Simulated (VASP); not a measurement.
Write the native input for VASP 6.6.1 that does the following.

```yaml
Task: single point
Functional: LDA
Potentials_or_basis: VASP PAW LDA potentials, release 64 (Tl_d, Y_sv)
Cutoff: 900 eV
k_mesh: 17 × 17 × 17
Occupations: methfessel-paxton, width 0.1 eV
Spin: no spin polarisation
Further_INCAR_settings: ADDGRID = False; ALGO = Normal; EDIFF = 1e-08
```

The structure of YTl lies in POSCAR:

```
YTl
1.0
    3.7510000000      0.0000000000      0.0000000000
    0.0000000000      3.7510000000      0.0000000000
    0.0000000000      0.0000000000      3.7510000000
Tl Y
1 1
Direct
    0.0000000000      0.0000000000      0.0000000000
    0.5000000000      0.5000000000      0.5000000000
```

The input as run:

INCAR

```
PREC = Accurate ; ENCUT = 900
EDIFF = 1E-8 ; ISMEAR = 1
SIGMA = 0.1 ; LREAL = False
LASPH = True ; NELM = 100
ALGO = Normal ; ISIF = 2
LWAVE = False ; LCHARG = False
ADDGRID = False
```

KPOINTS

```
regular mesh
0
Gamma
  17 17 17
```

Potentials or basis: VASP PAW LDA potentials, release 64 (Tl_d, Y_sv).

Launch:

```bash
$ cat potpaw_LDA.64/Tl_d/POTCAR potpaw_LDA.64/Y_sv/POTCAR > POTCAR
$ mpirun -np 1 vasp_std > vasp.out
```

Results of the run:

The pressure is -2.8 GPa and the band gap on the k mesh is none (metal or under the smearing width).

Wall time 13 min on 1 thread of AMD EPYC 7R43 64-Core Processor (Zen 3) (shared host), peak memory 0.46 GiB.
